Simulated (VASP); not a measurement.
# Li3Zn in VASP: a series of runs

Li3Zn is run at these levels: PBEsol; tasks: single point.

Everything below comes from runs of VASP 6.6.1. Logs are shortened: lines on timing, memory, paths and dates and some standing lists are left out, and cuts for length are marked.

**1. The cell of the first run**

Symmetry: Fm-3m, No. 225, cubic system. Conventional cell: a = 6.344 Å, b = 6.344 Å, c = 6.344 Å, α = 90.00°, β = 90.00°, γ = 90.00°. Within 3.6 Å of Li (site symmetry -43m) lie 10 Li at 2.75 to 3.17 Å and 4 Zn at 2.75 Å. Within 3.6 Å of Li (site symmetry m-3m) lie 8 Li at 2.75 Å and 6 Zn at 3.17 Å. Within 3.6 Å of Zn (site symmetry m-3m) lie 14 Li at 2.75 to 3.17 Å.

**2. Single point, PBEsol**

The input, INCAR:

```
SYSTEM = Li3Zn
  ALGO = Normal
  EDIFF = 1E-6
  ENCUT = 520
  GGA = PS
  ISIF = 2
  ISMEAR = -1
  LASPH = .TRUE.
  LCHARG = .FALSE.
  LREAL = .FALSE.
  LWAVE = .FALSE.
  NBANDS = 18
  NELM = 80
  PREC = Accurate
  SIGMA = 0.1
```

The input, KPOINTS:

```
k-points
0
G
  6 6 6
  0 0 0
```

The input, POSCAR:

```
Li3Zn
1.0
    0.0000000000      3.1718611500      3.1718611500
    3.1718611500      0.0000000000      3.1718611500
    3.1718611500      3.1718611500      0.0000000000
Li Zn
3 1
Direct
    0.2500000000      0.2500000000      0.2500000000
    0.7500000000      0.7500000000      0.7500000000
    0.5000000000      0.5000000000      0.5000000000
    0.0000000000      0.0000000000      0.0000000000
```

Potentials or basis: VASP PAW PBE potentials, release 64 (Li_sv, Zn).

The run is started by

```bash
> cat potpaw_PBE.64/Li_sv/POTCAR potpaw_PBE.64/Zn/POTCAR > POTCAR
> mpirun -np 1 vasp_std > vasp.out
```

OUTCAR:

```text
SYSTEM = Li3Zn
   EDIFF = 1E-6
   ENCUT = 520
   GGA = PS
   ISIF = 2
   ISMEAR = -1
   LASPH = .TRUE.
   LREAL = .FALSE.
   NELM = 80
   PREC = Accurate

 ion  position               nearest neighbor table
   1  0.250  0.250  0.250-   4 2.75   4 2.75   4 2.75   4 2.75
   2  0.750  0.750  0.750-   4 2.75   4 2.75   4 2.75   4 2.75
   3  0.500  0.500  0.500-
   4  0.000  0.000  0.000-   2 2.75   2 2.75   2 2.75   1 2.75   2 2.75   1 2.75   1 2.75   1 2.75

  LATTYP: Found a face centered cubic cell.
 ALAT       =     6.3437223000

  Lattice vectors:

 A1 = (   0.0000000000,   3.1718611500,   3.1718611500)
 A2 = (   3.1718611500,   0.0000000000,   3.1718611500)
 A3 = (   3.1718611500,   3.1718611500,   0.0000000000)

Analysis of symmetry for initial positions (statically):
=====================================================================
 Subroutine PRICEL returns:
 Original cell was already a primitive cell.

 Routine SETGRP: Setting up the symmetry group for a
 face centered cubic supercell.

 Subroutine GETGRP returns: Found 48 space group operations
 (whereof 48 operations were pure point group operations)
 out of a pool of 48 trial point group operations.

The static configuration has the point symmetry O_h .

Analysis of symmetry for dynamics (positions and initial velocities):
=====================================================================
 Subroutine PRICEL returns:
 Original cell was already a primitive cell.

 Routine SETGRP: Setting up the symmetry group for a
 face centered cubic supercell.

 Subroutine GETGRP returns: Found 48 space group operations
 (whereof 48 operations were pure point group operations)
 out of a pool of 48 trial point group operations.

The dynamic configuration has the point symmetry O_h .

 Subroutine INISYM returns: Found 48 space group operations
 (whereof 48 operations are pure point group operations),
 and found     1 'primitive' translations

----------------------------------------------------------------------------------------

                                     Primitive cell

  volume of cell :      63.8223

  direct lattice vectors                    reciprocal lattice vectors
     0.000000000  3.171861150  3.171861150    -0.157636156  0.157636156  0.157636156
     3.171861150  0.000000000  3.171861150     0.157636156 -0.157636156  0.157636156
[... 79 lines left out ...]
   NELM   =     80;   NELMIN=  2; NELMDL= -5     # of ELM steps
   EDIFF  = 0.1E-05   stopping-criterion for ELM
   LREAL  =      F    real-space projection
   EDIFFG = 0.1E-04   stopping-criterion for IOM
   NSW    =      0    number of steps for IOM
   IBRION =     -1    ionic relax: 0-MD 1-quasi-New 2-CG
   NFREE  =      0    steps in history (QN), initial steepest desc. (CG)
   ISIF   =      2    stress and relaxation
   ISYM   =      2    0-nonsym 1-usesym 2-fastsym
   POTIM  = 0.5000    time-step for ionic-motion
   TEBEG  =    0.0;   TEEND  =   0.0 temperature during run
   PSTRESS=    0.0 pullay stress
   NELECT =      21.0000    total number of electrons
   NUPDOWN=      -1.0000    fix difference up-down
   EMIN   =  10.00;   EMAX   =-10.00  energy-range for DOS
   EFERMI =   0.00;   METHOD = LEGACY
   ISMEAR =    -1;   SIGMA  =   0.10  broadening in eV -4-tet -1-fermi 0-gaus
   EFERMI_NEDOS =   21; number of points for ismear=-14 and -15
   IALGO  =     38    algorithm
   IMIX   =      4    mixing-type and parameters
     AMIX     =   0.40;   BMIX     =  1.00
     AMIX_MAG =   1.60;   BMIX_MAG =  1.00
  volume/ion in A,a.u.               =      15.96       107.67
  Fermi-wavevector in a.u.,A,eV,Ry     =   1.130205  2.135777 17.379573  1.277363
  Thomas-Fermi vector in A             =   2.266900
   LORBIT       =      0    0 simple, 1 ext, 2 COOP (PROOUT), +10 PAW based schemes
   GGA     = PS    functional components
   LHFCALC =     F    Hartree Fock is set to
   AEXX    =    0.0000 exact exchange contribution
   IVDW    =     0    specifies the selected vdW correction
   LEPSILON=     F    determine dielectric tensor
   LRPA    =     F    only Hartree local field effects (RPA)
 non-spin polarized calculation
  energy-cutoff  :      520.00
  volume of cell :       63.82
 maximum number of plane-waves:      1759
 NGX is ok and might be reduce to    36
   NGX = 17   NGY = 17   NGZ = 17

 number of electron      20.9999976 magnetization

 Free energy of the ion-electron system (eV)
  ---------------------------------------------------
  ext. energy  EPLUGINS =         0.00000000
  ---------------------------------------------------
  free energy    TOTEN  =        -7.82857374 eV

  energy without entropy =       -7.77365584  energy(sigma->0) =       -7.80111479

 E-fermi :   1.4139     XC(G=0):  -8.6158

 val. band max:        1.3102709613   @ k =   0.3333   0.3333   0.0000
 cond. band min:       1.4419433023   @ k =  -0.3333   0.3333   0.1667
 fundamental gap:      0.1316723410
 Fermi energy:         1.4138734796

 k-point     1 :       0.0000    0.0000    0.0000
  band No.  band energies     occupation
      1     -44.1888      2.00000
      2     -43.8333      2.00000
      3     -43.8223      2.00000
      4      -5.5322      2.00000
      5      -5.5322      2.00000
      6      -5.5322      2.00000
[... 313 lines left out ...]
      5      -5.5158      2.00000
      6      -5.4867      2.00000
[... 10 lines left out ...]
     17      11.5731      0.00000
     18      11.8851      0.00000

------------------------ aborting loop because EDIFF is reached ----------------------------------------

  FORCE on cell =-STRESS in cart. coord.  units (eV):
  Direction    XX          YY          ZZ          XY          YZ          ZX
  --------------------------------------------------------------------------------------
  -------------------------------------------------------------------------------------
  Total       -0.0468132     -0.0468132     -0.0468132     -0.0000000     -0.0000000     -0.0000000
  in kB       -1.1751861     -1.1751861     -1.1751861     -0.0000000     -0.0000000     -0.0000000
  external PRESSURE =      -1.1751861 kB  Pullay stress =       0.0000000 kB

 VOLUME and BASIS-vectors are now :
 -----------------------------------------------------------------------------
  energy-cutoff  :      520.00
  volume of cell :       63.82
      direct lattice vectors                 reciprocal lattice vectors
     0.000000000  3.171861150  3.171861150    -0.157636156  0.157636156  0.157636156
     3.171861150  0.000000000  3.171861150     0.157636156 -0.157636156  0.157636156
     3.171861150  3.171861150  0.000000000     0.157636156  0.157636156 -0.157636156

 POSITION                                       TOTAL-FORCE (eV/Angst)
 -----------------------------------------------------------------------------------
      1.58593      1.58593      1.58593         0.000000      0.000000      0.000000
      4.75779      4.75779      4.75779        -0.000000     -0.000000     -0.000000
      3.17186      3.17186      3.17186         0.000000      0.000000     -0.000000
      0.00000      0.00000      0.00000         0.000000      0.000000     -0.000000
 -----------------------------------------------------------------------------------
    total drift:                               -0.000000      0.000000      0.000000

  FREE ENERGIE OF THE ION-ELECTRON SYSTEM (eV)
  ---------------------------------------------------
  free  energy   TOTEN  =        -7.8285737394 eV

  energy  without entropy=       -7.7736558383  energy(sigma->0) =       -7.80111479
```

stdout:

```text
POSCAR found type information on POSCAR LiZn
 POSCAR found :  2 types and       4 ions
 scaLAPACK will be used
 -----------------------------------------------------------------------------
|                                                                             |
|                                                                             |
|     You enforced a specific xc type in the INCAR file but a different       |
|     I HOPE YOU KNOW WHAT YOU ARE DOING!                                     |
|                                                                             |
 -----------------------------------------------------------------------------

 LDA part: xc-table for (Slater+PW92), standard interpolation
 POSCAR, INCAR and KPOINTS ok, starting setup
 FFT: planning ... GRIDC
 FFT: planning ... GRID_SOFT
 FFT: planning ... GRID
 WAVECAR not read
 entering main loop
```

It took 20 s on 1 thread of Intel Xeon Platinum 8259CL at 2.50GHz (Skylake/Cascade Lake), shared host; peak memory 0.2 GiB.

What came out:

- Free energy: -7.8286 eV
- Band gap on the k mesh: zero (an odd number of electrons rules out a gap without spin polarisation)

Caveat: the cutoff is under 1.25 times the usual one of these potentials, so pressure, stress and relaxed cells hold a basis-set (Pulay) error; the PAW data sets were made with another functional, which shifts forces and pressure a little.

**3. Single point, PBEsol**

The input, INCAR:

```
SYSTEM = Li3Zn
PREC = Accurate
ENCUT = 520
EDIFF = 1E-6
ISMEAR = -1
SIGMA = 0.1
LREAL = .FALSE.
LASPH = .TRUE.
NELM = 60
ALGO = Normal
ISIF = 2
LWAVE = .FALSE.
LCHARG = .FALSE.
GGA = PS
NBANDS = 18
```

The input, KPOINTS:

```
regular mesh
0
G
  6 6 6
  0 0 0
```

Edit POSCAR of step 2 so:

```diff
@@ -8,3 +8,3 @@
 Direct
-    0.2500000000      0.2500000000      0.2500000000
+    0.2578818078      0.2421181922      0.2421181922
     0.7500000000      0.7500000000      0.7500000000
```

Potentials or basis: VASP PAW PBE potentials, release 64 (Li_sv, Zn).

The run is started by

```bash
> cat potpaw_PBE.64/Li_sv/POTCAR potpaw_PBE.64/Zn/POTCAR > POTCAR
> mpirun -np 1 vasp_std > vasp.out
```

Wall time 47 s (1 thread of Intel Xeon Platinum 8259CL at 2.50GHz (Skylake/Cascade Lake), shared host); peak memory 0.22 GiB.

It converged, with:

- Free energy: -7.8254 eV
- Largest force: 0.126 eV/Å
- Band gap on the k mesh: zero (an odd number of electrons rules out a gap without spin polarisation)

Forces in eV/Å, atoms in the order of the input:
```
Li   0.126  0.000  0.000
Li  -0.021  0.000  0.000
Li  -0.053  0.000  0.000
Zn  -0.051  0.000  0.000
```

Levels at points of the mesh, in eV from the Fermi level:
```tsv
k point	band 7	band 8	band 9	band 10	band 11	band 12	band 13	band 14
(0.00, 0.00, 0.00)	-6.89	-6.89	-5.78	3.18	3.20	3.21	4.11	4.11
(0.50, 0.00, 0.00)	-6.88	-6.88	-4.34	-2.30	2.17	2.25	3.11	3.20
(0.00, 0.50, 0.00)	-6.88	-6.88	-4.33	-2.31	2.18	2.27	3.10	3.18
(0.50, 0.50, 0.00)	-6.88	-6.87	-3.70	-1.65	-0.27	-0.27	2.38	4.39
(0.00, 0.50, 0.50)	-6.88	-6.87	-3.70	-1.65	-0.28	-0.27	2.38	4.40
```

Caveat: the cutoff is under 1.25 times the usual one of these potentials, so pressure, stress and relaxed cells hold a basis-set (Pulay) error; the PAW data sets were made with another functional, which shifts forces and pressure a little.

**4. Single point, PBEsol**

The input, INCAR:

```
SYSTEM = Li3Zn
PREC = Accurate
ENCUT = 520
EDIFF = 1E-6
ISMEAR = -1
SIGMA = 0.1
LREAL = .False.
LASPH = .True.
NELM = 100
ALGO = Normal
ISIF = 2
LWAVE = .False.
LCHARG = .False.
GGA = PS
NBANDS = 18
```

The input, KPOINTS:

```
regular mesh
0
Gamma
  6 6 6
  0 0 0
```

Edit POSCAR of step 3 so:

```diff
@@ -8,3 +8,3 @@
 Direct
-    0.2578818078      0.2421181922      0.2421181922
+    0.2539409039      0.2460590961      0.2460590961
     0.7500000000      0.7500000000      0.7500000000
```

The run is started by

```bash
> cat potpaw_PBE.64/Li_sv/POTCAR potpaw_PBE.64/Zn/POTCAR > POTCAR
> mpirun -np 1 vasp_std > vasp.out
```

It took 50 s on 1 thread of Intel Xeon Platinum 8259CL at 2.50GHz (Skylake/Cascade Lake), shared host; peak memory 0.22 GiB.

The run converged. Its results:

| Quantity | Value |
| --- | --- |
| Free energy | -7.8278 eV |
| Largest force | 0.063 eV/Å |
| Band gap on the k mesh | zero (an odd number of electrons rules out a gap without spin polarisation) |

Forces on the atoms (eV/Å):
```
Li   0.063  0.000  0.000
Li  -0.011  0.000  0.000
Li  -0.027  0.000  0.000
Zn  -0.026  0.000  0.000
```

Levels at points of the mesh, in eV from the Fermi level:
```
           k point  band 8  band 9  band 10  band 11  band 12  band 13
(0.00, 0.00, 0.00)   -6.89   -5.78     3.19     3.20     3.21     4.11
(0.50, 0.00, 0.00)   -6.88   -4.34    -2.31     2.20     2.24     3.13
(0.00, 0.50, 0.00)   -6.88   -4.33    -2.31     2.20     2.24     3.12
(0.50, 0.50, 0.00)   -6.87   -3.70    -1.65    -0.27    -0.27     2.38
(0.00, 0.50, 0.50)   -6.87   -3.70    -1.65    -0.27    -0.27     2.38
```

Caveat: the cutoff is under 1.25 times the usual one of these potentials, so pressure, stress and relaxed cells hold a basis-set (Pulay) error; the PAW data sets were made with another functional, which shifts forces and pressure a little.

(Continued in part 2 of 2.)
